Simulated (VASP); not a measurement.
# CeZn (Pm-3m) in VASP: single point with r2SCAN

Aim: the single point of CeZn with r2SCAN.

Program: VASP 6.6.1. These are calculated values, not measurements. Logs are shortened: lines on timing, memory, paths and dates and some standing lists are left out, and cuts for length are marked.

## (1) The cell of the first run

The structure is cubic, space group Pm-3m (No. 221). The conventional cell has a = 3.700 Å, b = 3.700 Å, c = 3.700 Å, α = 90.00°, β = 90.00°, γ = 90.00°. Zn (site symmetry m-3m) has 8 Ce at 3.20 Å and 6 Zn at 3.70 Å within 4.2 Å. Within 4.2 Å of Ce (site symmetry m-3m) lie 8 Zn at 3.20 Å and 6 Ce at 3.70 Å.

## (2) Single point, r2SCAN

File POSCAR:

```
CeZn
1.0
    3.6996660000      0.0000000000      0.0000000000
    0.0000000000      3.6996660000      0.0000000000
    0.0000000000      0.0000000000      3.6996660000
Zn Ce
1 1
Direct
    0.5000000000      0.5000000000      0.5000000000
    0.0000000000      0.0000000000      0.0000000000
```

File INCAR.step1:

```
SYSTEM = CeZn
PREC = Accurate ; ENCUT = 800
ISMEAR = -1 ; SIGMA = 0.1196
LREAL = .FALSE. ; LASPH = .TRUE.
NELM = 200 ; NBANDS = 19
GGA = PE ; ALGO = Normal
EDIFF = 1E-5 ; LWAVE = .TRUE.
LCHARG = .FALSE. ; GGA_COMPAT = .FALSE.
LMAXMIX = 6
```

File INCAR.step2:

```
SYSTEM = CeZn
PREC = Accurate ; ENCUT = 800
EDIFF = 1E-6 ; ISMEAR = -1
SIGMA = 0.1196 ; LREAL = .FALSE.
LASPH = .TRUE. ; NELM = 200
ALGO = Normal ; ISIF = 2
LWAVE = .FALSE. ; LCHARG = .FALSE.
METAGGA = R2SCAN ; LMIXTAU = .TRUE.
NBANDS = 19 ; ISTART = 1
GGA_COMPAT = .FALSE. ; LMAXMIX = 6
```

File KPOINTS:

```
Automatic mesh
0
G
  6 6 6
  0 0 0
```

Potentials or basis: VASP PAW PBE potentials, release 64 (Zn, Ce).

The run is started by

```sh
cat potpaw_PBE.64/Zn/POTCAR potpaw_PBE.64/Ce/POTCAR > POTCAR
cp INCAR.step1 INCAR
mpirun -np 1 vasp_std > vasp.out
cp INCAR.step2 INCAR
mpirun -np 1 vasp_std > vasp.out
```

OUTCAR:

```text
SYSTEM = CeZn
   PREC = Accurate
   ENCUT = 800
   EDIFF = 1E-6
   ISMEAR = -1
   LREAL = .FALSE.
   LASPH = .TRUE.
   NELM = 200
   ISIF = 2
   METAGGA = R2SCAN
   ISTART = 1

 ion  position               nearest neighbor table
   1  0.500  0.500  0.500-
   2  0.000  0.000  0.000-

  LATTYP: Found a simple cubic cell.
 ALAT       =     3.6996660000

  Lattice vectors:

 A1 = (   3.6996660000,   0.0000000000,   0.0000000000)
 A2 = (   0.0000000000,   3.6996660000,   0.0000000000)
 A3 = (   0.0000000000,   0.0000000000,   3.6996660000)

Analysis of symmetry for initial positions (statically):
=====================================================================
 Subroutine PRICEL returns:
 Original cell was already a primitive cell.

 Routine SETGRP: Setting up the symmetry group for a
 simple cubic supercell.

 Subroutine GETGRP returns: Found 48 space group operations
 (whereof 48 operations were pure point group operations)
 out of a pool of 48 trial point group operations.

The static configuration has the point symmetry O_h .

Analysis of symmetry for dynamics (positions and initial velocities):
=====================================================================
 Subroutine PRICEL returns:
 Original cell was already a primitive cell.

 Routine SETGRP: Setting up the symmetry group for a
 simple cubic supercell.

 Subroutine GETGRP returns: Found 48 space group operations
 (whereof 48 operations were pure point group operations)
 out of a pool of 48 trial point group operations.

The dynamic configuration has the point symmetry O_h .

 Subroutine INISYM returns: Found 48 space group operations
 (whereof 48 operations are pure point group operations),
 and found     1 'primitive' translations

----------------------------------------------------------------------------------------

                                     Primitive cell

  volume of cell :      50.6393

  direct lattice vectors                    reciprocal lattice vectors
     3.699666000  0.000000000  0.000000000     0.270294670  0.000000000  0.000000000
     0.000000000  3.699666000  0.000000000     0.000000000  0.270294670  0.000000000
     0.000000000  0.000000000  3.699666000     0.000000000  0.000000000  0.270294670
[... 71 lines left out ...]
   ISTART =      1    job   : 0-new  1-cont  2-samecut
   ICHARG =      0    charge: 1-file 2-atom 10-const
   ISPIN  =      1    spin polarized calculation?
   LNONCOLLINEAR =      F non collinear calculations
   LSORBIT =      F    spin-orbit coupling
   LASPH  =      T    aspherical Exc in radial PAW
   ENCUT  =  800.0 eV  58.80 Ry    7.67 a.u.   8.53  8.53  8.53*2*pi/ulx,y,z
   NELM   =    200;   NELMIN=  2; NELMDL=  0     # of ELM steps
   EDIFF  = 0.1E-05   stopping-criterion for ELM
   LREAL  =      F    real-space projection
   EDIFFG = 0.1E-04   stopping-criterion for IOM
   NSW    =      0    number of steps for IOM
   IBRION =     -1    ionic relax: 0-MD 1-quasi-New 2-CG
   NFREE  =      0    steps in history (QN), initial steepest desc. (CG)
   ISIF   =      2    stress and relaxation
   ISYM   =      2    0-nonsym 1-usesym 2-fastsym
   POTIM  = 0.5000    time-step for ionic-motion
   TEBEG  =    0.0;   TEEND  =   0.0 temperature during run
   PSTRESS=    0.0 pullay stress
   NELECT =      24.0000    total number of electrons
   NUPDOWN=      -1.0000    fix difference up-down
   EMIN   =  10.00;   EMAX   =-10.00  energy-range for DOS
   EFERMI =   0.00;   METHOD = LEGACY
   ISMEAR =    -1;   SIGMA  =   0.12  broadening in eV -4-tet -1-fermi 0-gaus
   EFERMI_NEDOS =   21; number of points for ismear=-14 and -15
   IALGO  =     38    algorithm
   IMIX   =      4    mixing-type and parameters
     AMIX     =   0.40;   BMIX     =  1.00
     AMIX_MAG =   1.60;   BMIX_MAG =  1.00
  volume/ion in A,a.u.               =      25.32       170.87
  Fermi-wavevector in a.u.,A,eV,Ry     =   1.276388  2.412024 22.166155  1.629166
  Thomas-Fermi vector in A             =   2.409047
   LORBIT       =      0    0 simple, 1 ext, 2 COOP (PROOUT), +10 PAW based schemes
   METAGGA = R2SCAN    functional components
   LHFCALC =     F    Hartree Fock is set to
   AEXX    =    0.0000 exact exchange contribution
   IVDW    =     0    specifies the selected vdW correction
   LEPSILON=     F    determine dielectric tensor
   LRPA    =     F    only Hartree local field effects (RPA)
 non-spin polarized calculation
  energy-cutoff  :      800.00
  volume of cell :       50.64
 maximum number of plane-waves:      2629
 NGX is ok and might be reduce to    36
   NGX = 17   NGY = 17   NGZ = 17

 number of electron      24.0000002 magnetization

 Free energy of the ion-electron system (eV)
  ---------------------------------------------------
  ext. energy  EPLUGINS =         0.00000000
  ---------------------------------------------------
  free energy    TOTEN  =       -40.14985273 eV

  energy without entropy =      -39.87838745  energy(sigma->0) =      -40.01412009

 E-fermi :   5.4885     XC(G=0): -11.2145

 val. band max:        5.4442999530   @ k =   0.3333   0.0000   0.0000
 cond. band min:       5.4918781420   @ k =   0.3333   0.1667   0.0000
 fundamental gap:      0.0475781890
 Fermi energy:         5.4884511373

 k-point     1 :       0.0000    0.0000    0.0000
  band No.  band energies     occupation
      1     -30.6703      2.00000
      2     -12.6621      2.00000
      3     -12.6621      2.00000
      4     -12.6621      2.00000
      5      -1.7944      2.00000
      6      -1.7944      2.00000
[... 417 lines left out ...]
      6      -1.6314      2.00000
[... 11 lines left out ...]
     18       6.0253      0.02223
     19       6.0253      0.02223

------------------------ aborting loop because EDIFF is reached ----------------------------------------

  FORCE on cell =-STRESS in cart. coord.  units (eV):
  Direction    XX          YY          ZZ          XY          YZ          ZX
  --------------------------------------------------------------------------------------
  -------------------------------------------------------------------------------------
  Total       -1.0565192     -1.0565192     -1.0565192      0.0000000     -0.0000000      0.0000000
  in kB      -33.4272328    -33.4272328    -33.4272328      0.0000000     -0.0000000      0.0000000
  external PRESSURE =     -33.4272328 kB  Pullay stress =       0.0000000 kB

 VOLUME and BASIS-vectors are now :
 -----------------------------------------------------------------------------
  energy-cutoff  :      800.00
  volume of cell :       50.64
      direct lattice vectors                 reciprocal lattice vectors
     3.699666000  0.000000000  0.000000000     0.270294670  0.000000000  0.000000000
     0.000000000  3.699666000  0.000000000     0.000000000  0.270294670  0.000000000
     0.000000000  0.000000000  3.699666000     0.000000000  0.000000000  0.270294670

 POSITION                                       TOTAL-FORCE (eV/Angst)
 -----------------------------------------------------------------------------------
      1.84983      1.84983      1.84983         0.000000      0.000000      0.000000
      0.00000      0.00000      0.00000         0.000000      0.000000      0.000000
 -----------------------------------------------------------------------------------
    total drift:                                0.000000      0.000000      0.000000

  FREE ENERGIE OF THE ION-ELECTRON SYSTEM (eV)
  ---------------------------------------------------
  free  energy   TOTEN  =       -40.1498527318 eV

  energy  without entropy=      -39.8783874544  energy(sigma->0) =      -40.01412009
```

OUTCAR.step1:

```text
SYSTEM = CeZn
   PREC = Accurate
   ENCUT = 800
   ISMEAR = -1
   LREAL = .FALSE.
   LASPH = .TRUE.
[... 654 lines left out ...]
      1.84983      1.84983      1.84983         0.000000      0.000000      0.000000
      0.00000      0.00000      0.00000         0.000000      0.000000      0.000000
 -----------------------------------------------------------------------------------
    total drift:                                0.000000      0.000000      0.000000

  FREE ENERGIE OF THE ION-ELECTRON SYSTEM (eV)
  ---------------------------------------------------
  free  energy   TOTEN  =        -7.5316533199 eV

  energy  without entropy=       -7.2031381907  energy(sigma->0) =       -7.36739576
```

OSZICAR.step1:

```text
N       E                     dE             d eps       ncg     rms          rms(c)
DAV:   1     0.190619275260E+03    0.19062E+03   -0.14300E+04   768   0.232E+03
DAV:   2     0.152331389607E+02   -0.17539E+03   -0.16423E+03  1030   0.291E+02
DAV:   3    -0.671220451116E+01   -0.21945E+02   -0.21037E+02   824   0.113E+02
DAV:   4    -0.778176055826E+01   -0.10696E+01   -0.10119E+01  1152   0.205E+01
DAV:   5    -0.784908303544E+01   -0.67322E-01   -0.67041E-01  1219   0.451E+00    0.494E+00
DAV:   6    -0.808965859114E+01   -0.24058E+00   -0.62411E+00   996   0.206E+01    0.788E+00
DAV:   7    -0.768725764943E+01    0.40240E+00   -0.24333E+00  1043   0.110E+01    0.444E+00
DAV:   8    -0.755968046475E+01    0.12758E+00   -0.22847E-01  1032   0.463E+00    0.208E+00
DAV:   9    -0.753173570205E+01    0.27945E-01   -0.93412E-02  1139   0.187E+00    0.299E-01
DAV:  10    -0.753195664012E+01   -0.22094E-03   -0.91401E-03  1309   0.864E-01    0.158E-01
DAV:  11    -0.753180511609E+01    0.15152E-03   -0.27597E-03  1099   0.410E-01    0.154E-01
DAV:  12    -0.753165485534E+01    0.15026E-03   -0.39633E-04  1303   0.147E-01    0.154E-02
DAV:  13    -0.753165331995E+01    0.15354E-05   -0.13307E-05   682   0.247E-02
   1 F= -.75316533E+01 E0= -.73673958E+01  d E =-.328515E+00
```

Run time: 3.3 min. Hardware: 1 thread of AMD EPYC 7R43 (Zen 3), shared host; peak memory 0.23 GiB.

What came out:

```yaml
Free_energy: -40.1499 eV
Pressure: -3.3 GPa
Band_gap_on_the_k_mesh: zero (bands 12 and 13 overlap by 1.77 eV)
```

Levels at points of the mesh, in eV from the Fermi level:
| k point | band 9 | band 10 | band 11 | band 12 | band 13 | band 14 | band 15 | band 16 |
| --- | --- | --- | --- | --- | --- | --- | --- | --- |
| (0.00, 0.00, 0.00) | -7.10 | -6.50 | -0.37 | -0.37 | 0.34 | 0.34 | 0.34 | 0.42 |
| (0.50, 0.00, 0.00) | -7.08 | -3.59 | -2.77 | 0.17 | 0.18 | 0.42 | 0.42 | 0.43 |
| (0.50, 0.50, 0.00) | -6.99 | -4.41 | -0.19 | -0.19 | 0.44 | 0.47 | 0.47 | 0.47 |
| (0.50, 0.50, 0.50) | -6.98 | -2.31 | -2.31 | -2.31 | -1.60 | 0.48 | 0.48 | 0.48 |

Caveat: the highest band is partly filled, so the run has too few bands; the cell stands under tension; the PAW data sets were made with another functional, which shifts forces and pressure a little; spin-orbit coupling is left out, which moves the levels of the heavy elements; semilocal functionals describe open f shells poorly, which spoils levels, moments and volumes. Spin polarisation is off, so any magnetic state and its effect on volume and gap are missing.

The gap in the log of VASP goes by the Fermi energy; the results here count the filled bands.